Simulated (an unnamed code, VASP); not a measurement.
# NbC (Niobocarbide) in two plane-wave programs

Aim: how closely do two programs agree when they are given the same cell, functional and k mesh?

Calculated with the unnamed code; plane waves, with VASP 6.6.1 beside it; relaxation of cell and atoms at LDA.

## Step 1: Set-up

Symmetry: Fm-3m, No. 225, cubic system. Conventional cell: a = 4.469 Å, b = 4.469 Å, c = 4.469 Å, α = 90.00°, β = 90.00°, γ = 90.00°. Nb has 6 C at 2.23 Å nearest. Nearest to C lie 6 Nb at 2.23 Å. Farther neighbours are not listed.

Structure file:

```cif
data_structure
_symmetry_space_group_name_H-M 'P 1'
_symmetry_Int_Tables_number 1
_cell_length_a 3.1601
_cell_length_b 3.1601
_cell_length_c 3.1601
_cell_angle_alpha 60.000
_cell_angle_beta 60.000
_cell_angle_gamma 60.000
_cell_volume 22.32
loop_
_atom_site_label
_atom_site_type_symbol
_atom_site_fract_x
_atom_site_fract_y
_atom_site_fract_z
_atom_site_occupancy
Nb1 Nb 0.00000 0.00000 0.00000 1
C2 C 0.50000 0.50000 0.50000 1
```

## Step 2: VASP: relaxation of cell and atoms, LDA

The relaxed volume is the usual yardstick between codes: its relative difference is about their pressure difference at one cell divided by the bulk modulus.

Lines of VASP's logs that name or quote its potential files are left out.

Input file INCAR:

```
SYSTEM = NbC
PREC = Accurate
ENCUT = 520
EDIFF = 1E-06
NELM = 120
ISMEAR = 0
SIGMA = 0.05
LREAL = .FALSE.
ALGO = Normal
GGA = CA
NBANDS = 13
LORBIT = 11
LWAVE = .FALSE.
LCHARG = .FALSE.
KPAR = 4
IBRION = 2
NSW = 40
ISIF = 3
EDIFFG = -0.02
POTIM = 0.4
```

Input file POSCAR:

```
NbC
1.0
    0.0000000000      2.2345500000      2.2345500000
    2.2345500000      0.0000000000      2.2345500000
    2.2345500000      2.2345500000      0.0000000000
Nb C
1 1
Direct
    0.0000000000      0.0000000000      0.0000000000
    0.5000000000      0.5000000000      0.5000000000
```

Input file KPOINTS:

```
Automatic mesh
0
Gamma
7 7 7
0 0 0
```

Potentials, in the order of the species: Nb_pv and C (LDA family, release 64).

Run with:

```console
$ mpirun -np 4 vasp_std
```

Numbers of over 12 decimals in the logs are rounded to 6 here.

The program printed:

```text
[banner, memory and clock lines left out]
running    4 mpi-ranks, on    1 nodes
 distrk:  each k-point on    1 cores,    4 groups
 distr:  one band on    1 cores,    1 groups

 POSCAR found type information on POSCAR NbC
 POSCAR found :  2 types and       2 ions
 LDA part: xc-table for (Slater(with rela. corr.)+CA(PZ))
 , standard interpolation
 POSCAR, INCAR and KPOINTS ok, starting setup
 FFT: planning ... GRIDC
 FFT: planning ... GRID_SOFT
 FFT: planning ... GRID
 WAVECAR not read
 entering main loop
       N       E                     dE             d eps       ncg     rms          rms(c)
DAV:   1     0.955336375151E+02    0.95534E+02   -0.74027E+03   528   0.117E+03
DAV:   2    -0.199043009618E+02   -0.11544E+03   -0.10822E+03   530   0.362E+02
DAV:   3    -0.259438563755E+02   -0.60396E+01   -0.57997E+01   670   0.694E+01
DAV:   4    -0.261505215827E+02   -0.20667E+00   -0.20644E+00   555   0.126E+01
DAV:   5    -0.261553032862E+02   -0.47817E-02   -0.47813E-02   679   0.186E+00    0.319E+01
DAV:   6    -0.225291104650E+02    0.36262E+01   -0.11338E+01   806   0.381E+01    0.965E+00
DAV:   7    -0.223879237328E+02    0.14119E+00   -0.60722E-01   713   0.793E+00    0.812E+00
DAV:   8    -0.223486239518E+02    0.39300E-01   -0.12798E-01   758   0.362E+00    0.244E+00
DAV:   9    -0.223429859283E+02    0.56380E-02   -0.88754E-03   576   0.816E-01    0.319E-01
DAV:  10    -0.223427341673E+02    0.25176E-03   -0.96411E-04   777   0.352E-01    0.917E-02
DAV:  11    -0.223427267450E+02    0.74222E-05   -0.34388E-05   689   0.597E-02    0.135E-02
DAV:  12    -0.223427265621E+02    0.18292E-06   -0.58217E-07   390   0.811E-03
   1 F= -.22342727E+02 E0= -.22341599E+02  d E =-.223427E+02
 curvature:   0.00 expect dE= 0.000E+00 dE for cont linesearch  0.000E+00
 trial: gam= 0.00000 g(F)=  0.144E-60 g(S)=  0.143E-01 ort = 0.000E+00 (trialstep = 0.100E+01)
 search vector abs. value=  0.143E-01
 bond charge predicted
       N       E                     dE             d eps       ncg     rms          rms(c)
DAV:   1    -0.223971733614E+02   -0.54447E-01   -0.14414E+00   530   0.154E+01    0.388E+00
DAV:   2    -0.223489501192E+02    0.48223E-01   -0.72353E-02   782   0.428E+00    0.105E+00
DAV:   3    -0.223392153923E+02    0.97347E-02   -0.15585E-02   628   0.118E+00    0.255E-01
DAV:   4    -0.223379928615E+02    0.12225E-02   -0.34578E-03   805   0.826E-01    0.277E-01
DAV:   5    -0.223380284180E+02   -0.35557E-04   -0.18350E-04   555   0.137E-01    0.624E-02
DAV:   6    -0.223380051636E+02    0.23254E-04   -0.55858E-05   625   0.682E-02    0.505E-03
DAV:   7    -0.223380050453E+02    0.11821E-06   -0.38240E-06   560   0.183E-02
   2 F= -.22338005E+02 E0= -.22336873E+02  d E =0.472152E-02
 trial-energy change:    0.004722  1 .order    0.004907   -0.014291    0.024104
 step:   0.3790(harm=  0.3722)  dis= 0.00000  next Energy=   -22.345445 (dE=-0.272E-02)
 bond charge predicted
       N       E                     dE             d eps       ncg     rms          rms(c)
DAV:   1    -0.223686381096E+02   -0.30633E-01   -0.56802E-01   525   0.989E+00    0.241E+00
DAV:   2    -0.223496985699E+02    0.18940E-01   -0.30010E-02   782   0.275E+00    0.633E-01
DAV:   3    -0.223460195315E+02    0.36790E-02   -0.61321E-03   600   0.665E-01    0.217E-01
DAV:   4    -0.223454569050E+02    0.56263E-03   -0.18017E-03   800   0.596E-01    0.173E-01
DAV:   5    -0.223454820528E+02   -0.25148E-04   -0.71088E-05   576   0.800E-02    0.256E-02
DAV:   6    -0.223454655897E+02    0.16463E-04   -0.43650E-05   620   0.590E-02    0.364E-03
DAV:   7    -0.223454656748E+02   -0.85120E-07   -0.33232E-06   525   0.159E-02
   3 F= -.22345466E+02 E0= -.22344337E+02  d E =-.273911E-02
 curvature:  -0.19 expect dE=-0.863E-07 dE for cont linesearch -0.863E-07
 trial: gam=-0.00566 g(F)=  0.539E-65 g(S)=  0.464E-06 ort = 0.814E-04 (trialstep = 0.876E+00)
 search vector abs. value=  0.115E-09
 reached required accuracy - stopping structural energy minimisation
```

From OUTCAR (step 2):

```text
ion  position               nearest neighbor table
   1  0.000  0.000  0.000-   2 2.23   2 2.23   2 2.23   2 2.23   2 2.23   2 2.23
   2  0.500  0.500  0.500-   1 2.23   1 2.23   1 2.23   1 2.23   1 2.23   1 2.23

  LATTYP: Found a face centered cubic cell.
 ALAT       =     4.4691000000

 Subroutine GETGRP returns: Found 48 space group operations
 (whereof 48 operations were pure point group operations)

The static configuration has the point symmetry O_h .

 Found     20 irreducible k-points:

   k-points           NKPTS =     20   k-points in BZ     NKDIM =     20   number of bands    NBANDS=     13

   dimension x,y,z NGX =    24 NGY =   24 NGZ =   24
   dimension x,y,z NGXF=    48 NGYF=   48 NGZF=   48

   ENCUT  =  520.0 eV  38.22 Ry    6.18 a.u.   5.88  5.88  5.88*2*pi/ulx,y,z

   NELECT =      15.0000    total number of electrons

 k-points in reciprocal lattice and weights: Automatic mesh
   0.00000000  0.00000000  0.00000000       0.003
   0.14285714  0.00000000  0.00000000       0.023
   0.28571429  0.00000000  0.00000000       0.023
   0.42857143  0.00000000  0.00000000       0.023
   0.14285714  0.14285714  0.00000000       0.017
   0.28571429  0.14285714  0.00000000       0.070
   0.42857143  0.14285714  0.00000000       0.070
  -0.42857143  0.14285714  0.00000000       0.070
  -0.28571429  0.14285714  0.00000000       0.070
[...]
-0.42857143  0.42857143  0.14285714       0.070
  -0.28571429  0.42857143  0.14285714       0.070

 average (electrostatic) potential at core
       1 -33.6427       2 -51.4962

 E-fermi :   7.7295

 k-point     1 :       0.0000    0.0000    0.0000
  band No.  band energies     occupation
    ...
      6       6.1811      2.00000
      7       6.1811      2.00000
      8       7.5406      2.00000
      9       7.5406      2.00000
     10       7.5406      2.00000
     11       7.8913      0.00000
     12       7.8913      0.00000
     13      15.4647      0.00000

 k-point     2 :       0.1429    0.0000    0.0000
  band No.  band energies     occupation
    ...
      5       4.6271      2.00000
      6       5.0560      2.00000
      7       5.0560      2.00000
      8       6.9021      2.00000
      9       6.9021      2.00000
     10       8.2280      0.00000
     11      10.6661      0.00000
     12      10.6661      0.00000
     13      16.2546      0.00000

 k-point     3 :       0.2857    0.0000    0.0000
  band No.  band energies     occupation
    ...
      3     -23.7918      2.00000
      4      -3.9501      2.00000
      5       2.3461      2.00000
      6       3.3675      2.00000
      7       3.3675      2.00000
      8       8.1337      0.00000
      9       8.1337      0.00000
     10       9.1388      0.00000
     11      13.7850      0.00000
     12      13.7850      0.00000
    ...

  Total       -0.0028296     -0.0028296     -0.0028296     -0.0000000      0.0000000     -0.0000000
  in kB       -0.2053921     -0.2053921     -0.2053921     -0.0000000      0.0000000     -0.0000000
  external PRESSURE =      -0.2053921 kB  Pullay stress =       0.0000000 kB

  energy-cutoff  :      520.00
  volume of cell :       22.07
      direct lattice vectors                 reciprocal lattice vectors
     0.000000000  2.226429949  2.226429949    -0.224574773  0.224574773  0.224574773
     2.226429949  0.000000000  2.226429949     0.224574773 -0.224574773  0.224574773
     2.226429949  2.226429949 -0.000000000     0.224574773  0.224574773 -0.224574773

 POSITION                                       TOTAL-FORCE (eV/Angst)
 -----------------------------------------------------------------------------------
      0.00000      0.00000      0.00000        -0.000000      0.000000     -0.000000
      2.22643      2.22643      2.22643         0.000000      0.000000      0.000000
 -----------------------------------------------------------------------------------
    total drift:                                0.000000     -0.000000     -0.000000

  FREE ENERGIE OF THE ION-ELECTRON SYSTEM (eV)
  ---------------------------------------------------
  free  energy   TOTEN  =       -22.3454656748 eV

  energy  without entropy=      -22.3432075092  energy(sigma->0) =      -22.34433659

 reached required accuracy - stopping structural energy minimisation

 total charge
# of ion       s       p       d       tot
------------------------------------------
    1        0.371   6.534   3.164  10.069
    2        0.870   1.550   0.000   2.420
--------------------------------------------------
tot          1.240   8.084   3.164  12.489

[... 3 further parts left out ...]
```

CONTCAR:

```
NbC
   1.00000000000000
     0.0000000000000000    2.2264299492051900    2.2264299492051900
     2.2264299492051900    0.0000000000000000    2.2264299492051900
     2.2264299492051900    2.2264299492051900   -0.0000000000000000
  Nb              C
     1     1
Direct
     0.0000000000000000    0.0000000000000000    0.0000000000000000
     0.5000000000000000    0.5000000000000000    0.5000000000000000
```

## Step 3: unnamed code: relaxation of cell and atoms, LDA

The unnamed code runs on its default PAW (the set named soft_2) files.

The same cell, functional (in two slightly different forms), mesh and smearing now go to the unnamed code, which takes its cutoff from its data sets.

Input file input.yaml:

```yaml
crystal:
  lattice:
    - [0.0, 2.23455, 2.23455]
    - [2.23455, 0.0, 2.23455]
    - [2.23455, 2.23455, 0.0]
  atoms:
    - { symbol: Nb, position: [0.0, 0.0, 0.0] }
    - { symbol: C, position: [0.5, 0.5, 0.5] }
hamiltonian:
  xc: lda
  pseudopotentials: { kind: paw }
kpoints:
  mp_grid: { grid: [7, 7, 7] }
scf:
  occupations: { method: gaussian, width: 0.05 }
relax:
  f_tol: 0.01
  max_steps: 60
  cell: { stress_tol: 0.05 }
output:
  forces: true
  stress: true
  write_density: true
  write_potential: true
  elf: true
  volumetric_format: npy
```

Run with:

```console
$ dft run input.yaml --threads 4 --pin off --max-ram 9216MiB --backend cpu --events-out ev --progress --plain --runs-dir out
```

The program printed:

```text
Engine: dft, x86_64-unknown-linux-gnu
Pseudopotentials: kind: paw
Pseudopotential: Nb, paw, valence charge 13, recommended cutoff 420 eV (normal), Nb.paw
Pseudopotential: C, paw, valence charge 4, recommended cutoff 420 eV (normal), C.paw
Functional definition: SPW92
  exchange = slater_x
  correlation = pw_c
Crystal: 2 atoms, lattice volume = 22.315 Å³
Basis set: ecut = 420 eV, 411 PW (Γ)
Bands: 13, of which v1, the nominal top of the filled ones, is band 9 counted from 1 (8 counted from 0)
Symmetry: 48 space group operations
Space group: Fm-3m (ITA 225), of the structure as read, at distance tolerance 2.8e-5 Å
k-points: 20 of 343
Non-local potential: Nb, projectors of the file, l = 0: 3, l = 1: 2, l = 2: 2, l = 3: 1
Non-local potential: C, projectors of the file, l = 0: 2, l = 1: 2, l = 2: 1
PAW form: soft (Blöchl's): semilocal exchange-correlation on the pseudo side does not see the compensation charge
PAW frozen core: Nb, regenerated for the run's functional, and the local potential with it (the file was generated under x = pbe(κ = 0.804, μ = 0.219515), c = pbe(β = 0.066725))
PAW frozen core: C, regenerated for the run's functional, and the local potential with it (the file was generated under x = pbe(κ = 0.804, μ = 0.219515), c = pbe(β = 0.066725))
PAW one-centre angular grid: Nb, 590 points (default); XC on 64 Gauss nodes
PAW one-centre angular grid: C, 110 points (default); XC on 64 Gauss nodes
Initial density: superposition of atomic densities (neutral atoms: chi_scale 0, normalization atom), corrected by the library's trained network
Initial wavefunctions: pseudopotential atomic-orbital guess
Functional: x = slater, c = lda
SCF iter   1: F=—  HF=-4686.819316 eV  |F-HF|=—  |Δ(HF+E_count)|=         —  Δρ=6.43e-3  dr2=2.93e-3  ethr=1.77e-3  ⟨swp⟩=5.2  Hψ=1375  notcnv=0
preconditioner: auto → none  [insulator: Δε(μ)=0.096 eV  Ē_g=9.322 eV  σ=0.050 eV  W_gap=0.59  n_scr=8 (ndim 8)  ℏωp=23.6 eV  f_vac=0.000  D(μ)=1.61/eV (n_scr^D=14)  ε∞_Penn≈7.4]
SCF iter   2: F=—  HF=-4686.818503 eV  |F-HF|=—  |Δ(HF+E_count)|=   8.13e-4  Δρ=3.05e-3  dr2=5.79e-4  ethr=1.72e-5  ⟨swp⟩=1.2  Hψ=442  notcnv=0
SCF iter   3: F=—  HF=-4686.818383 eV  |F-HF|=—  |Δ(HF+E_count)|=   1.20e-4  Δρ=1.32e-4  dr2=2.73e-6  ethr=3.40e-6  ⟨swp⟩=1.9  Hψ=370  notcnv=0
SCF iter   4: F=—  HF=-4686.818385 eV  |F-HF|=—  |Δ(HF+E_count)|=   1.59e-6  Δρ=3.06e-5  dr2=1.14e-7  ethr=1.61e-8  ⟨swp⟩=2.2  Hψ=404  notcnv=0
iter 5 did not close the SCF: its close was put off for the readings that it lacked (scf_convergence_deferred on its scf_iter line)
SCF iter   5: F=-4686.818385 eV  HF=-4686.818385 eV  |F-HF|=7.12e-9  |Δ(HF+E_count)|=   2.73e-8  Δρ=8.59e-6  dr2=1.02e-8  ethr=6.71e-10  ⟨swp⟩=2.0  Hψ=427  notcnv=0
SCF iter   6: F=-4686.818385 eV  HF=-4686.818385 eV  |F-HF|=2.55e-10  |Δ(HF+E_count)|=   4.29e-9  Δρ=1.55e-6  dr2=3.75e-10  ethr=6.03e-11  ⟨swp⟩=4.8  Hψ=1254  notcnv=0
SCF 1 converged in 6 iterations: F = -4686.818385 eV  dr2 = 3.75e-10
  greatest PAW one-centre occupation: 0.997 electrons in one spin orbital (limit 2), on the Nb atom at site 0 (counted from 0), in its partial waves of l = 0
relax step   1: F+E_penalty+E_count = -4686.81838456 eV  Δ(F+E_penalty+E_count) = +0.000e0 eV  max|allowed force component| = 3.155e-30 eV/Å  Δτ_max = 0.0000 Å  P = -8.926 GPa  Ω = 22.315 Å³  (6 SCF iters, dr2 threshold 1.00e-7 eV, accepted)
[...]
relax step   2: F+E_penalty+E_count = -4686.83227254 eV  Δ(F+E_penalty+E_count) = -1.389e-2 eV  max|allowed force component| = 2.071e-30 eV/Å  Δτ_max = 0.0000 Å  P = +5.380 GPa  Ω = 21.362 Å³  energy of the carried Pulay correction = +1.740e-3 eV  (6 SCF iters, dr2 threshold 2.00e-7 eV, accepted)
[...]
relax step   3: F+E_penalty+E_count = -4686.83714626 eV  Δ(F+E_penalty+E_count) = -4.874e-3 eV  max|allowed force component| = 1.413e-30 eV/Å  Δτ_max = 0.0000 Å  P = -0.232 GPa  Ω = 21.711 Å³  energy of the carried Pulay correction = +1.095e-3 eV  (6 SCF iters, dr2 threshold 2.00e-7 eV, accepted)
[...]
relax step   4: F+E_penalty+E_count = -4686.83718405 eV  Δ(F+E_penalty+E_count) = -3.779e-5 eV  max|allowed force component| = 8.152e-30 eV/Å  Δτ_max = 0.0000 Å  P = -0.006 GPa  Ω = 21.696 Å³  energy of the carried Pulay correction = +1.121e-3 eV  (6 SCF iters, dr2 threshold 1.35e-7 eV, accepted)
[...]
relax step   5: F+E_penalty+E_count = -4686.83625563 eV  Δ(F+E_penalty+E_count) = +9.284e-4 eV  max|allowed force component| = 8.152e-30 eV/Å  Δτ_max = 0.0000 Å  P = -0.072 GPa  Ω = 21.696 Å³  stress off target by 7.15e-2 GPa  SCF on the basis re-selected at this cell (its energy is not comparable with the rows above)  (8 SCF iters)
[...]
relax step   6: F+E_penalty+E_count = -4686.83626496 eV  Δ(F+E_penalty+E_count) = -9.333e-6 eV  max|allowed force component| = 1.157e-29 eV/Å  Δτ_max = 0.0000 Å  P = -0.000 GPa  Ω = 21.691 Å³  energy of the carried Pulay correction = +8.300e-6 eV  (7 SCF iters, accepted)
[...]
relax step   7: F+E_penalty+E_count = -4686.83626496 eV  Δ(F+E_penalty+E_count) = +2.728e-12 eV  max|allowed force component| = 1.643e-29 eV/Å  Δτ_max = 0.0000 Å  P = -0.000 GPa  Ω = 21.691 Å³  stress off target by 3.45e-4 GPa  SCF on the basis re-selected at this cell (its energy is not comparable with the rows above)  (7 SCF iters)
basis re-selected at this cell: Δ(F+E_penalty+E_count) = +2.728e-12 eV, ΔP = -0.000 GPa vs the last step (what re-selecting the basis moved, of the pressure what is left beyond the Pulay correction that the steps carried, after the strain that the cell walked since its last selection, with what the two solves' SCF thresholds leave and, on support functions, any second-order correction that the steps lacked; it is no  [...]
SCF converged after 7 iterations
Free energy (F): -4686.836265 eV
Harris-Foulkes:  -4686.836265 eV  (|F-HF|=2.73e-12)
Internal energy: -4686.834221 eV  (E = F + TS)
E sigma→0 (E₀):  -4686.835243 eV
Entropy (-TS):   -0.002044 eV (-1.022 meV/atom)
Fermi energy:    19.223533 eV
--- Per-component energies (eV) ---
  E_band       = -26.761341
  E_kinetic    = 487.317144
  E_local      = -688.735165  (includes V_loc(G=0)·N_el)
  E_nonlocal   = 149.480001
  E_hartree    = 208.517638
  E_xc         = -224.446254
  E_vxc        = -274.959476  (∫ρ·V_xc dr)
  E_paw        = -3055.698260  (= ΣΔE_a)
  E_vpaw       = -116.899147  (= ΣTr[D̂ρ^β])
  E_aug_tail   = 0.000023  (compensation charges beyond the density's cutoff)
  E_ewald      = -1563.757875
  E_core_change = 0.488527  (= ΣΔE_core)
  E_smearing   = -0.002044  (= −TS)
  E_closure    = 0.000000  (closes the sum)
  Σ components = -4686.836265   (vs F -4686.836265, Δ=0.00e0)
--- Forces (eV/Å), atoms counted from 1 ---
  atom   1  Nb    -0.00000000     0.00000000    -0.00000000
  atom   2  C      0.00000000    -0.00000000    -0.00000000
  max |Σ_I F_I| component: 2.18e-29 eV/Å
--- Stress (GPa, compression-positive) ---
       -0.000345       0.000000      -0.000000
        0.000000      -0.000345       0.000000
       -0.000000       0.000000      -0.000345
  P = ⅓ Tr σ = -0.0003 GPa (-0.003 kbar)
--- Band table (eV; the first three rows and the last of 20) ---
  k-point 0: bands = [... 5 lower, 17.7199, 17.7199, 17.7199, 18.8981, 18.8981, 18.8981, 19.4788, 19.4788]
  k-point 1: bands = [... 5 lower, 16.0959, 16.5224, 16.5224, 18.4379, 18.4379, 19.6575, 22.1797, 22.1797]
  k-point 2: bands = [... 5 lower, 13.8089, 14.8380, 14.8380, 19.6953, 19.6953, 20.5984, 25.3804, 25.3804]
  k-point 19: bands = [... 5 lower, 13.8475, 14.7487, 14.9550, 19.9939, 21.0926, 22.5761, 24.8956, 25.1504]
--- Relaxed structure (5 steps of the walk, 5 accepted, 2 SCFs on fresh bases) ---
  F+E_penalty+E_count = -4686.83626496 eV   max|allowed force component| = 1.643e-29 eV/Å   (the final SCF, on the basis selected at the relaxed cell)
  cell:  # Å, volume = 21.6914 Å³
    - [0, 2.213533, 2.213533]
    - [2.213533, 0, 2.213533]
    - [2.213533, 2.213533, 0]
  atoms:
    - { symbol: Nb, position: [0, 0, 0] }
    - { symbol: C, position: [0.500000, 0.500000, 0.500000] }
```

It took 2.6 s on 4 threads of AMD EPYC 7B13 (Zen 3), shared host; peak memory 0.36 GiB.

## Step 4: Side by side

Known differences besides the potentials themselves: the two LDA forms differ slightly; both relaxations stop at a tolerance, which leaves soft axes loose, and VASP keeps its plane-wave basis; the data sets hold 17 valence electrons in the unnamed code (default PAW (the set named soft_2) files) and 15 in VASP; the cutoff is 420 eV in the unnamed code and 520 eV in VASP; VASP's log shows a relativistic correction to its local exchange, the unnamed code's none; the unnamed code adds a Pulay correction to the stress that steers its cell, VASP none. Total energies have different zeros and are not compared.

The two programs side by side:

| quantity | unnamed code | VASP | difference |
| --- | --- | --- | --- |
| volume (Å³) | 21.69 | 22.07 | -1.73 % |
| edge a after relaxation, in the typed setting (Å) | 3.130 | 3.149 | -0.58 % |

The walks stopped with 0.00 GPa left in the unnamed code and -0.02 GPa in VASP; each walk ends within a tolerance, so the volume difference is uncertain by about these residues over the bulk modulus, most in soft cells.

A further unnamed-code single point at VASP's end cell gives -5.62 GPa where VASP has -0.02 GPa.

## Step 5: Results

| Item | Value |
| --- | --- |
| difference in volume (relaxation of cell and atoms, LDA) | -1.7 % |

**Reading.** The difference in volume is -1.7 % (relaxation of cell and atoms, LDA), beyond the 1.2 % picked in this series as the mark of a large difference, as far as the stopping tolerances let one tell. A pressure difference of -5.59 GPa at VASP's end cell goes with -1.7 % of volume. How closely two codes agree says nothing of how well the functional describes the real material.

[Lines on the potential files, build, host, timing and source positions are cut from VASP's logs without a mark.]

[Logs are printed without paths, hosts, clocks, repeated set-up lines and the standing remarks that a program may print on its own settings, such as how far it seeks lower states.]

[Hosts, paths, dates, database ids (printed as entryN), source tags and the programs' standing remarks are cut or masked in the printed files.]
